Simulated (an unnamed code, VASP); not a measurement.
# GeS: VASP beside the unnamed code

Wanted: the spread between two codes on one cell, functional and k mesh. Of the first pair: The structure shown is the start of the unnamed-code relaxation below; VASP solves that cell, so the two are compared at the walk's first step.

Program: the unnamed code. Level of theory: plane waves, with VASP 6.6.1 beside it; revPBE. Results are calculated unless marked as measured.

**1. The structure**

The cell holds 4 atoms: 2 Ge and 2 S. Cell: a = 4.134 Å, b = 3.605 Å, c = 29.054 Å, α = 90.0°, β = 90.0°, γ = 90.0°. Vacuum lies along c. The height across the vacuum is the one that the program set for its solve, not the one typed.

**2. The unnamed code: relaxation, revPBE**

The unnamed code runs on its default PAW (the set named soft_2) files.

The two programs are compared at the cell with which this relaxation starts, whose forces are those of its first step.

input.yaml

```yaml
crystal:
  lattice:
    - [4.133625, 0.0, 0.0]
    - [0.0, 3.605125, 0.0]
    - [0.0, 0.0, 18.78382]
  atoms:
    - { symbol: Ge, position: [0.891, 0.0, 0.56993333] }
    - { symbol: Ge, position: [0.391, 0.5, 0.43006667] }
    - { symbol: S, position: [0.0, 0.0, 0.44470388] }
    - { symbol: S, position: [0.5, 0.5, 0.55529612] }
  periodic: [true, true, false]
kpoints:
  mp_grid: { grid: [6, 6, 1] }
scf:
  occupations: { method: fermi_dirac, width: 0.05 }
hamiltonian:
  xc: revpbe
output:
  forces: true
  stress: true
relax:
  f_tol: 0.02
  max_steps: 50
  cell: {}
```

Started as:

```console
dft run input.yaml --threads 1 --pin off --max-ram 4096MiB --backend cpu --events-out ev --progress --plain --runs-dir out
```

Numbers of over 12 decimals in the logs are rounded to 6 here.

The log of the run:

```text
Warning: crystal.periodic: the lattice vector that does not repeat stood 0.000° off the slab's normal, 18.784 Å along it as the deck builds it. The run solves the slab on a vector along the normal, 29.054 Å long, with every atom where it was (on the deck's vector they left 16.16 Å outside them, and the widest stretch free of ions among them is 2.08 Å). A fractional position that the run reports is one of the run's ce [...]
crystal.periodic: the lattice vector that does not repeat stood 0.000° off the slab's normal, 18.784 Å along it as the deck builds it. The run solves the slab on a vector along the normal, 29.054 Å long, with every atom where it was (on the deck's vector they left 16.16 Å outside them, and the widest stretch free of ions among them is 2.08 Å). A fractional position that the run reports is one of the run's cell, which [...]
Engine: dft, x86_64-unknown-linux-gnu
Pseudopotentials: kind: paw
Pseudopotential: Ge, paw, valence charge 14, recommended cutoff 420 eV (normal), Ge.paw
Pseudopotential: S, paw, valence charge 6, recommended cutoff 420 eV (normal), S.paw
Functional definition: revPBE
  parameter kappa = 1.245
  parameter beta = 0.066725
  exchange = pbe_x(kappa = kappa, mu = beta*pi^2/3)
  correlation = pbe_c(beta = beta)
Crystal: 4 atoms, lattice volume = 432.976 Å³
Basis set: ecut = 420 eV, 8349 PW (Γ), exchange–correlation on 60×50×400 points (8 copies of the dense FFT grid, shifted against one another)
Bands: 24, of which v1, the nominal top of the filled ones, is band 20 counted from 1 (19 counted from 0)
Symmetry: 4 space group operations
Space group: Pmn21 (ITA 31), of the structure as read, at distance tolerance 7.6e-5 Å
k-points: 16 of 36 (time reversal used)
Non-local potential: Ge, projectors of the file, l = 0: 2, l = 1: 2, l = 2: 3, l = 3: 1
Non-local potential: S, projectors of the file, l = 0: 2, l = 1: 2, l = 2: 2
PAW form: soft (Blöchl's): semilocal exchange-correlation on the pseudo side does not see the compensation charge
PAW frozen core: Ge, regenerated for the run's functional, and the local potential with it (the file was generated under x = pbe(κ = 0.804, μ = 0.219515), c = pbe(β = 0.066725))
PAW frozen core: S, regenerated for the run's functional, and the local potential with it (the file was generated under x = pbe(κ = 0.804, μ = 0.219515), c = pbe(β = 0.066725))
PAW one-centre angular grid: Ge, 590 points (default); XC on 64 Gauss nodes
PAW one-centre angular grid: S, 110 points (default); XC on 64 Gauss nodes
Initial density: superposition of atomic densities (neutral atoms: chi_scale 0, normalization atom), corrected by the library's trained network
Initial wavefunctions: pseudopotential atomic-orbital guess
[...]
SCF iter   3: F=—  HF=-10408.315700 eV  |F-HF|=—  |Δ(HF+E_count)|=   1.20e-5  Δρ=7.69e-5  dr2=2.52e-5  ethr=3.07e-7  ⟨swp⟩=2.2  Hψ=534  notcnv=0
SCF iter   4: F=—  HF=-10408.315569 eV  |F-HF|=—  |Δ(HF+E_count)|=   1.31e-4  Δρ=1.11e-5  dr2=4.60e-7  ethr=6.29e-8  ⟨swp⟩=2.7  Hψ=689  notcnv=0
SCF iter   5: F=-10408.315570 eV  HF=-10408.315570 eV  |F-HF|=9.37e-8  |Δ(HF+E_count)|=   5.23e-7  Δρ=3.68e-6  dr2=5.58e-8  ethr=1.72e-10  ⟨swp⟩=6.2  Hψ=1715  notcnv=0
SCF 9 converged in 5 iterations: F = -10408.315570 eV  dr2 = 5.58e-8
relax step   9: F+E_penalty+E_count = -10408.31557010 eV  Δ(F+E_penalty+E_count) = -2.398e-3 eV  max|allowed force component| = 4.322e-3 eV/Å  Δτ_max = 0.0108 Å  P = +0.073 N/m  Ω = 498.524 Å³  energy of the carried Pulay correction = -8.474e-5 eV  fix = [c, alpha, beta]  reactions: c +0.000 N/m  (5 SCF iters, dr2 threshold 6.90e-8 eV, accepted)
[...]
relax step  10: F+E_penalty+E_count = -10408.31768864 eV  Δ(F+E_penalty+E_count) = -2.119e-3 eV  max|allowed force component| = 1.397e-2 eV/Å  Δτ_max = 0.0303 Å  P = +0.052 N/m  Ω = 508.247 Å³  energy of the carried Pulay correction = -3.254e-4 eV  fix = [c, alpha, beta]  reactions: c +0.000 N/m  (6 SCF iters, dr2 threshold 3.24e-8 eV, accepted)
[...]
relax step  11: F+E_penalty+E_count = -10408.31777010 eV  Δ(F+E_penalty+E_count) = -8.146e-5 eV  max|allowed force component| = 4.340e-3 eV/Å  Δτ_max = 0.0030 Å  P = +0.002 N/m  Ω = 507.815 Å³  energy of the carried Pulay correction = -3.134e-4 eV  fix = [c, alpha, beta]  reactions: c -0.000 N/m  (5 SCF iters, dr2 threshold 6.04e-9 eV, accepted)
[...]
relax step  12: F+E_penalty+E_count = -10408.31811146 eV  Δ(F+E_penalty+E_count) = -3.414e-4 eV  max|allowed force component| = 4.392e-3 eV/Å  Δτ_max = 0.0000 Å  P = +0.001 N/m  Ω = 507.815 Å³  fix = [c, alpha, beta]  reactions: c -0.000 N/m  stress off target by 5.36e-3 N/m on what of the cell is left free  SCF on the basis re-selected at this cell (its energy is not comparable with the rows above)  (9 SCF iters)
basis re-selected at this cell: Δ(F+E_penalty+E_count) = -3.414e-4 eV, ΔP = -0.001 N/m vs the last step (what re-selecting the basis moved, of the pressure what is left beyond the Pulay correction that the steps carried, after the strain that the cell walked since its last selection, with what the two solves' SCF thresholds leave and, on support functions, any second-order correction that the steps lacked; it is no measure of the basis error at this ecutwfc). The dense FFT grid was sized anew with the basis: this SCF ran on 36×25×200 points, the steps before it on 32×25×200, so part of this shift can come from that change (see relax.cell in the input reference). [rest of the remark cut]
SCF converged after 9 iterations
Free energy (F): -10408.318111 eV
Harris-Foulkes:  -10408.318111 eV  (|F-HF|=1.04e-9)
Internal energy: -10408.318111 eV  (E = F + TS)
E sigma→0 (E₀):  -10408.318111 eV
Fermi energy:    -4.153115 eV
--- Per-component energies (eV) ---
  E_band       = -790.184678
  E_kinetic    = 429.129717
  E_local      = -53202.809302  (includes V_loc(G=0)·N_el)
  E_nonlocal   = 884.364760
  E_hartree    = 26007.148911
  E_xc         = -343.494882
  E_vxc        = -299.887888  (∫ρ·V_xc dr)
  E_paw        = -5243.072156  (= ΣΔE_a)
  E_vpaw       = -615.280213  (= ΣTr[D̂ρ^β])
  E_aug_tail   = 0.000633  (compensation charges beyond the density's cutoff)
  E_ewald      = 21060.730334
  E_core_change = -0.316125  (= ΣΔE_core)
  E_smearing   = -0.000000  (= −TS)
  E_closure    = 0.000000  (closes the sum)
  Σ components = -10408.318111   (vs F -10408.318111, Δ=0.00e0)
--- Forces (eV/Å), atoms counted from 1 ---
  atom   1  Ge    -0.00439159     0.00000000    -0.00154947
  atom   2  Ge    -0.00439159     0.00000000     0.00154947
  atom   3  S      0.00439206    -0.00000000    -0.00120532
  atom   4  S      0.00439206    -0.00000000     0.00120532
  max |Σ_I F_I| component: 9.32e-7 eV/Å
--- 2D stress c σ (N/m, compression-positive) ---
       -0.003123       0.000000      -0.000000
        0.000000       0.005361       0.000000
       -0.000000       0.000000      -0.000000
  P = ½ c Tr σ = 0.0011 N/m
--- Relaxed structure (10 steps of the walk, 9 accepted, 2 SCFs on fresh bases) ---
  F+E_penalty+E_count = -10408.31811146 eV   max|allowed force component| = 4.392e-3 eV/Å   (the final SCF, on the basis selected at the relaxed cell)
  cell:  # Å, volume = 507.8149 Å³
    - [4.829478, -3.9512763567315556e-17, 0]
    - [-3.446090338519302e-17, 3.619032, 0]
    - [0, 0, 29.054460]
  atoms:
    - { symbol: Ge, position: [0.864480, 1.6879811543844108e-18, 0.368037] }
    - { symbol: Ge, position: [0.364480, 0.500000, 0.278467] }
    - { symbol: S, position: [0.026520, -1.6879811543844085e-18, 0.288145] }
    - { symbol: S, position: [0.526520, 0.500000, 0.358359] }
```

Run time: 4.1 min. Hardware: 1 thread of AMD EPYC 7R43 (Zen 3), shared host; peak memory 0.63 GiB.

**3. VASP: single point, revPBE, start cell, pair 1**

The same cell, functional, mesh and smearing now go to VASP, with its own data sets.

Lines of VASP's logs that name or quote its potential files are left out.

INCAR

```
SYSTEM = GeS
PREC = Accurate
ENCUT = 410
EDIFF = 1E-06
NELM = 120
ISMEAR = -1
SIGMA = 0.05
LREAL = .FALSE.
ALGO = Normal
GGA = RE
NBANDS = 26
LORBIT = 11
LWAVE = .FALSE.
LCHARG = .FALSE.
ISIF = 2
LDIPOL = .TRUE.
IDIPOL = 3
DIPOL = 0.5 0.5 0.323
LVHAR = .TRUE.
LASPH = .TRUE.
GGA_COMPAT = .FALSE.
EFERMI = MIDGAP
NELMDL = -8
```

POSCAR

```
GeS
1.0
    4.1336250000      0.0000000000      0.0000000000
    0.0000000000      3.6051250000      0.0000000000
    0.0000000000      0.0000000000     29.0544600000
Ge S
2 2
Direct
    0.8910000302      0.0000000000      0.3684640843
    0.3909999093      0.5000001387      0.2780397571
    0.0000000000      0.0000000000      0.2875027793
    0.5000001210      0.5000001387      0.3590010621
```

KPOINTS

```
Automatic mesh
0
Gamma
6 6 1
0 0 0
```

Potentials, in the order of the species: Ge_d and S (PBE family, release 64).

Started as:

```console
mpirun -np 1 vasp_std
```

The log of the run:

```text
[banner, memory and clock lines left out]
running    1 mpi-ranks, on    1 nodes
 distrk:  each k-point on    1 cores,    1 groups
 distr:  one band on    1 cores,    1 groups

 POSCAR found type information on POSCAR GeS
 POSCAR found :  2 types and       4 ions
|                                                                             |
|               ----> ADVICE to this user running VASP <----                  |
|                                                                             |
|     You enforced a specific xc type in the INCAR file but a different       |
|     [... a line on the potential file left out ...]
|     I HOPE YOU KNOW WHAT YOU ARE DOING!                                     |
|                                                                             |

 LDA part: xc-table for (Slater+PW92), standard interpolation
 POSCAR, INCAR and KPOINTS ok, starting setup
 FFT: planning ... GRIDC
 FFT: planning ... GRID_SOFT
 FFT: planning ... GRID
 WAVECAR not read
 entering main loop
       N       E                     dE             d eps       ncg     rms          rms(c)
DAV:   1     0.278723929512E+03    0.27872E+03   -0.16692E+04   960   0.135E+03
DAV:   2     0.255229803782E+02   -0.25320E+03   -0.24856E+03  1114   0.279E+02
DAV:   3    -0.157022665807E+02   -0.41225E+02   -0.40887E+02  1226   0.130E+02
DAV:   4    -0.174227003182E+02   -0.17204E+01   -0.17161E+01  1042   0.318E+01
DAV:   5    -0.174797866553E+02   -0.57086E-01   -0.57050E-01  1304   0.583E+00
DAV:   6    -0.174806254756E+02   -0.83882E-03   -0.83874E-03  1290   0.587E-01
DAV:   7    -0.174806540034E+02   -0.28528E-04   -0.28528E-04  1310   0.101E-01
DAV:   8    -0.174806555829E+02   -0.15795E-05   -0.15795E-05  1308   0.219E-02    0.101E+01
DAV:   9    -0.170401397640E+02    0.44052E+00   -0.12420E+00  1138   0.612E+00    0.679E+00
DAV:  10    -0.170309126426E+02    0.92271E-02   -0.44538E-01  1256   0.326E+00    0.100E+00
DAV:  11    -0.170142356695E+02    0.16677E-01   -0.91469E-02  1086   0.189E+00    0.322E-01
DAV:  12    -0.170112765908E+02    0.29591E-02   -0.97778E-03  1000   0.612E-01    0.184E-01
DAV:  13    -0.170108698954E+02    0.40670E-03   -0.68074E-04  1214   0.159E-01    0.757E-02
DAV:  14    -0.170092182560E+02    0.16516E-02   -0.12574E-03  1064   0.129E-01    0.291E-02
[...]
DAV:  20    -0.170088978207E+02   -0.12132E-03   -0.44889E-06   788   0.119E-02    0.471E-03
DAV:  21    -0.170089338892E+02   -0.36069E-04   -0.28563E-06   826   0.506E-03    0.386E-03
DAV:  22    -0.170089619401E+02   -0.28051E-04   -0.10808E-06   718   0.526E-03    0.135E-03
DAV:  23    -0.170089852246E+02   -0.23284E-04   -0.17023E-06   810   0.326E-03    0.151E-03
DAV:  24    -0.170089924041E+02   -0.71794E-05   -0.31801E-07   780   0.345E-03    0.131E-03
DAV:  25    -0.170089953570E+02   -0.29530E-05   -0.80567E-08   726   0.185E-03    0.376E-04
DAV:  26    -0.170089965585E+02   -0.12015E-05   -0.25814E-08   712   0.104E-03    0.220E-04
DAV:  27    -0.170089971873E+02   -0.62875E-06   -0.93138E-09   652   0.605E-04
   1 F= -.17008997E+02 E0= -.17008997E+02  d E =-.190305E-06
```

Hardware: 1 MPI rank of Intel Xeon Platinum 8488C (Sapphire Rapids), shared host.

[end of part 1 of 2]

[Lines on the potential files, build, host, timing and source positions are cut from VASP's logs without a mark.]

[Logs are printed without paths, hosts, clocks, repeated set-up lines and the standing remarks that a program may print on its own settings, such as how far it seeks lower states.]

[Hosts, paths, dates, database ids (printed as entryN), source tags and the programs' standing remarks are cut or masked in the printed files.]

[VASP runs that did not converge can be left out without a line of their own.]
